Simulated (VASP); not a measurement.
# TiSb (P6_3/mmc) in VASP: electric field gradients with r2SCAN

Aim: the electric field gradients of TiSb with r2SCAN.

All numbers are computed with VASP 6.6.1; they aren't measurements. Logs are shortened: lines on timing, memory, paths and dates and some standing lists are left out, and cuts for length are marked.

## (1) The crystal as given

Symmetry: P6_3/mmc, No. 194, hexagonal system. Conventional cell: a = 4.063 Å, b = 4.063 Å, c = 6.170 Å, α = 90.00°, β = 90.00°, γ = 120.00°. Ti (site symmetry -3m) is surrounded by 6 Sb at 2.81 Å and 2 Ti at 3.09 Å. Around Sb (site symmetry -6m2) lie 6 Ti at 2.81 Å.

The cell comes from a database or a generator and needn't be the stable form of this composition.

## (2) Electric field gradients, r2SCAN

Contents of POSCAR:

```
TiSb
1.0
    4.0629805640      0.0000000000      0.0000000000
   -2.0314902820      3.5186443835      0.0000000000
    0.0000000000      0.0000000000      6.1704967100
Ti Sb
2 2
Direct
    0.0000000000      0.0000000000      0.0000000000
    0.0000000000      0.0000000000      0.5000000000
    0.3333333333      0.6666666667      0.2500000000
    0.6666666667      0.3333333333      0.7500000000
```

Contents of INCAR.step1:

```
ALGO = Normal ; EDIFF = 1E-4
ENCUT = 520 ; GGA = PE
ISMEAR = -1 ; LASPH = T
LCHARG = F ; LREAL = F
LWAVE = T ; NBANDS = 25
NELM = 100 ; PREC = Accurate
SIGMA = 0.08
```

Contents of INCAR.step2:

```
ALGO = Normal ; EDIFF = 1E-8
ENCUT = 520 ; ISIF = 2
ISMEAR = -1 ; ISTART = 1
LASPH = T ; LCHARG = F
LEFG = T ; LMIXTAU = T
LREAL = F ; LWAVE = F
METAGGA = R2SCAN ; NBANDS = 25
NELM = 100 ; PREC = Accurate
SIGMA = 0.08
```

Contents of KPOINTS:

```
k-points
0
Gamma
  9 9 6
```

Potentials or basis: VASP PAW PBE potentials, release 64 (Ti_sv, Sb).

Started as:

```sh
cat potpaw_PBE.64/Ti_sv/POTCAR potpaw_PBE.64/Sb/POTCAR > POTCAR
cp INCAR.step1 INCAR
mpirun -np 1 vasp_std > vasp.out
cp INCAR.step2 INCAR
mpirun -np 1 vasp_std > vasp.out
```

OUTCAR:

```text
EDIFF = 1E-8
   ENCUT = 520
   ISIF = 2
   ISMEAR = -1
   ISTART = 1
   LASPH = T
   LREAL = F
   METAGGA = R2SCAN
   NELM = 100
   PREC = Accurate

 ion  position               nearest neighbor table
   1  0.000  0.000  0.000-   3 2.81   4 2.81   3 2.81   4 2.81   4 2.81   3 2.81
   2  0.000  0.000  0.500-   3 2.81   4 2.81   3 2.81   4 2.81   4 2.81   3 2.81
   3  0.333  0.667  0.250-   1 2.81   2 2.81   1 2.81   2 2.81   1 2.81   2 2.81
   4  0.667  0.333  0.750-   1 2.81   2 2.81   1 2.81   2 2.81   1 2.81   2 2.81

  LATTYP: Found a hexagonal cell.
 ALAT       =     4.0629805640
 C/A-ratio  =     1.5187118454

  Lattice vectors:

 A1 = (   4.0629805640,   0.0000000000,   0.0000000000)
 A2 = (  -2.0314902820,   3.5186443835,   0.0000000000)
 A3 = (   0.0000000000,   0.0000000000,   6.1704967100)

Analysis of symmetry for initial positions (statically):
=====================================================================
 Subroutine PRICEL returns:
 Original cell was already a primitive cell.

 Routine SETGRP: Setting up the symmetry group for a
 hexagonal supercell.

 Subroutine GETGRP returns: Found 24 space group operations
 (whereof 12 operations were pure point group operations)
 out of a pool of 24 trial point group operations.

The static configuration has the point symmetry D_3d.
 The point group associated with its full space group is D_6h.

Analysis of symmetry for dynamics (positions and initial velocities):
=====================================================================
 Subroutine PRICEL returns:
 Original cell was already a primitive cell.

 Routine SETGRP: Setting up the symmetry group for a
 hexagonal supercell.

 Subroutine GETGRP returns: Found 24 space group operations
 (whereof 12 operations were pure point group operations)
 out of a pool of 24 trial point group operations.

The dynamic configuration has the point symmetry D_3d.
 The point group associated with its full space group is D_6h.

 Subroutine INISYM returns: Found 24 space group operations
 (whereof 12 operations are pure point group operations),
 and found     1 'primitive' translations

----------------------------------------------------------------------------------------

                                     Primitive cell

  volume of cell :      88.2146

  direct lattice vectors                    reciprocal lattice vectors
     4.062980564  0.000000000  0.000000000     0.246124731  0.142100180  0.000000000
    -2.031490282  3.518644383  0.000000000     0.000000000  0.284200360  0.000000000
     0.000000000  0.000000000  6.170496710     0.000000000  0.000000000  0.162061508

  length of vectors
     4.062980564  4.062980564  6.170496710     0.284200360  0.284200360  0.162061508

  position of ions in fractional coordinates (direct lattice)
     0.000000000  0.000000000  0.000000000
     0.000000000  0.000000000  0.500000000
     0.333333333  0.666666667  0.250000000
     0.666666667  0.333333333  0.750000000

  ion indices of the primitive-cell ions
   primitive index   ion index
                 1           1
                 2           2
                 3           3
                 4           4

----------------------------------------------------------------------------------------

 KPOINTS: k-points

Automatic generation of k-mesh.
 Grid dimensions read from file:
 generate k-points for:    9    9    6

 Generating k-lattice:

  Cartesian coordinates                     Fractional coordinates (reciprocal lattice)
     0.027347192  0.015788909  0.000000000     0.111111111 -0.000000000  0.000000000
     0.000000000  0.031577818  0.000000000     0.000000000  0.111111111  0.000000000
     0.000000000  0.000000000  0.027010251     0.000000000  0.000000000  0.166666667

  Length of vectors
     0.031577818  0.031577818  0.027010251

  Shift w.r.t. Gamma in fractional coordinates (k-lattice)
     0.000000000  0.000000000  0.000000000

 Subroutine IBZKPT returns following result:
 ===========================================

 Found     48 irreducible k-points:

 Following reciprocal coordinates:
            Coordinates               Weight
  0.000000  0.000000  0.000000      1.000000
  0.111111 -0.000000  0.000000      6.000000
  0.222222 -0.000000  0.000000      6.000000
  0.333333 -0.000000  0.000000      6.000000
  0.444444 -0.000000  0.000000      6.000000
  0.111111  0.111111  0.000000      6.000000
[... 16 lines left out ...]
  0.333333  0.222222  0.166667     24.000000
  0.333333  0.333333  0.166667      4.000000
 [... further k-points ...]
   k-points           NKPTS =     48   k-points in BZ     NKDIM =     48   number of bands    NBANDS=     25
   number of dos      NEDOS =    301   number of ions     NIONS =      4
   total plane-waves  NPLWV =  43200
   dimension x,y,z NGX =    30 NGY =   30 NGZ =   48
   dimension x,y,z NGXF=    60 NGYF=   60 NGZF=   96
   ions per type =               2   2
   NGX,Y,Z   is equivalent  to a cutoff of  12.28, 12.28, 12.93 a.u.
   NGXF,Y,Z  is equivalent  to a cutoff of  24.55, 24.55, 25.86 a.u.
 SYSTEM =  unknown system
   PREC   = accura    normal or accurate (medium, high low for compatibility)
   ISTART =      1    job   : 0-new  1-cont  2-samecut
   ICHARG =      0    charge: 1-file 2-atom 10-const
   ISPIN  =      1    spin polarized calculation?
   LNONCOLLINEAR =      F non collinear calculations
   LSORBIT =      F    spin-orbit coupling
   LASPH  =      T    aspherical Exc in radial PAW
   ENCUT  =  520.0 eV  38.22 Ry    6.18 a.u.   7.55  7.55 11.47*2*pi/ulx,y,z
   NELM   =    100;   NELMIN=  2; NELMDL=  0     # of ELM steps
   EDIFF  = 0.1E-07   stopping-criterion for ELM
   LREAL  =      F    real-space projection
   EDIFFG = 0.1E-06   stopping-criterion for IOM
   NSW    =      0    number of steps for IOM
   IBRION =     -1    ionic relax: 0-MD 1-quasi-New 2-CG
   NFREE  =      0    steps in history (QN), initial steepest desc. (CG)
   ISIF   =      2    stress and relaxation
   ISYM   =      2    0-nonsym 1-usesym 2-fastsym
   POTIM  = 0.5000    time-step for ionic-motion
   TEBEG  =    0.0;   TEEND  =   0.0 temperature during run
   PSTRESS=    0.0 pullay stress
   NELECT =      34.0000    total number of electrons
   NUPDOWN=      -1.0000    fix difference up-down
   EMIN   =  10.00;   EMAX   =-10.00  energy-range for DOS
   EFERMI =   0.00;   METHOD = LEGACY
   ISMEAR =    -1;   SIGMA  =   0.08  broadening in eV -4-tet -1-fermi 0-gaus
   EFERMI_NEDOS =   21; number of points for ismear=-14 and -15
   IALGO  =     38    algorithm
   IMIX   =      4    mixing-type and parameters
     AMIX     =   0.40;   BMIX     =  1.00
     AMIX_MAG =   1.60;   BMIX_MAG =  1.00
  volume/ion in A,a.u.               =      22.05       148.83
  Fermi-wavevector in a.u.,A,eV,Ry     =   1.191391  2.251403 19.312286  1.419413
  Thomas-Fermi vector in A             =   2.327454
   LORBIT       =      0    0 simple, 1 ext, 2 COOP (PROOUT), +10 PAW based schemes
   METAGGA = R2SCAN    functional components
   LHFCALC =     F    Hartree Fock is set to
   AEXX    =    0.0000 exact exchange contribution
   IVDW    =     0    specifies the selected vdW correction
   LEPSILON=     F    determine dielectric tensor
   LRPA    =     F    only Hartree local field effects (RPA)
 non-spin polarized calculation
  energy-cutoff  :      520.00
  volume of cell :       88.21
 maximum number of plane-waves:      2400
 NGX is ok and might be reduce to    30
   NGX = 15   NGY = 15   NGZ = 23

 number of electron      33.9999994 magnetization

 Free energy of the ion-electron system (eV)
  ---------------------------------------------------
  ext. energy  EPLUGINS =         0.00000000
  ---------------------------------------------------
  free energy    TOTEN  =       -79.60683802 eV

  energy without entropy =      -79.53991658  energy(sigma->0) =      -79.57337730

 E-fermi :   8.5483     XC(G=0): -11.2483

 val. band max:        8.5354250949   @ k =   0.1111   0.1111   0.3333
 cond. band min:       8.5671421140   @ k =   0.4444   0.1111   0.5000
 fundamental gap:      0.0317170191
 Fermi energy:         8.5483360024

 k-point     1 :       0.0000    0.0000    0.0000
  band No.  band energies     occupation
      1     -51.3333      2.00000
      2     -51.3116      2.00000
      3     -26.6443      2.00000
      4     -26.6443      2.00000
      5     -26.6201      2.00000
      6     -26.6201      2.00000
[... 661 lines left out ...]
     24      10.3244      0.00000
     25      11.7437      0.00000

 [... further k-points ...]
[... 5 lines left out ...]
  --------------------------------------------------------------------------------------
  -------------------------------------------------------------------------------------
  Total        0.0202529      0.0202529      0.3116583      0.0000000      0.0000000      0.0000000
  in kB        0.3678386      0.3678386      5.6604251      0.0000000      0.0000000      0.0000000
  external PRESSURE =       2.1320341 kB  Pullay stress =       0.0000000 kB

 VOLUME and BASIS-vectors are now :
 -----------------------------------------------------------------------------
  energy-cutoff  :      520.00
  volume of cell :       88.21
      direct lattice vectors                 reciprocal lattice vectors
     4.062980564  0.000000000  0.000000000     0.246124731  0.142100180  0.000000000
    -2.031490282  3.518644383  0.000000000     0.000000000  0.284200360  0.000000000
     0.000000000  0.000000000  6.170496710     0.000000000  0.000000000  0.162061508

 POSITION                                       TOTAL-FORCE (eV/Angst)
 -----------------------------------------------------------------------------------
      0.00000      0.00000      0.00000        -0.000000      0.000000     -0.000000
      0.00000      0.00000      3.08525        -0.000000      0.000000     -0.000000
     -0.00000      2.34576      1.54262         0.000000      0.000000     -0.000000
      2.03149      1.17288      4.62787        -0.000000     -0.000000      0.000000
 -----------------------------------------------------------------------------------
    total drift:                                0.000000      0.000000      0.000000

  FREE ENERGIE OF THE ION-ELECTRON SYSTEM (eV)
  ---------------------------------------------------
  free  energy   TOTEN  =       -79.6068380206 eV

  energy  without entropy=      -79.5399165809  energy(sigma->0) =      -79.57337730

 Electric field gradients (V/A^2)
---------------------------------------------------------------------
 ion       V_xx      V_yy      V_zz      V_xy      V_xz      V_yz
---------------------------------------------------------------------
   1      27.701    27.703   -55.404     0.002    -0.000     0.000
   2      27.701    27.703   -55.404     0.002     0.000    -0.000
   3     -16.757   -16.757    33.514    -0.000     0.000    -0.000
   4     -16.757   -16.757    33.514    -0.000     0.000    -0.000
---------------------------------------------------------------------

 Electric field gradients after diagonalization (V/A^2)
 (convention: |V_zz| > |V_xx| > |V_yy|)
----------------------------------------------------------------------
 ion       V_xx      V_yy      V_zz     asymmetry (V_yy - V_xx)/ V_zz
----------------------------------------------------------------------
   1      27.704    27.700   -55.404       0.000
   2      27.704    27.700   -55.404       0.000
   3     -16.757   -16.757    33.514       0.000
   4     -16.757   -16.757    33.514       0.000
----------------------------------------------------------------------

           NMR quadrupolar parameters

 Cq : quadrupolar parameter    Cq=e*Q*V_zz/h
 eta: asymmetry parameters     (V_yy - V_xx)/ V_zz
 Q  : nuclear electric quadrupole moment in mb (millibarn)
----------------------------------------------------------------------
 ion       Cq(MHz)       eta       Q (mb)
----------------------------------------------------------------------
   1      -0.134       0.000       1.000
   2      -0.134       0.000       1.000
   3       0.081       0.000       1.000
   4       0.081       0.000       1.000
----------------------------------------------------------------------
```

It took 5.8 min on 1 thread of Intel Xeon Platinum 8488C (Sapphire Rapids), shared host; peak memory 0.27 GiB.

Results:

| Property | Result |
| --- | --- |
| Free energy | -79.6068 eV |
| Pressure | 0.2 GPa |
| Band gap on the k mesh | none (metal or under the smearing width) |

Electric field gradients, principal values (V/Å²):
```csv
atom,Vxx,Vyy,Vzz
1 Ti,27.700,27.704,-55.404
2 Ti,27.700,27.704,-55.404
3 Sb,-16.757,-16.757,33.514
4 Sb,-16.757,-16.757,33.514
```

Caveat: the PAW data sets were made with another functional, which shifts forces and pressure a little. Spin-orbit coupling is left out, which matters for the levels of Sb.
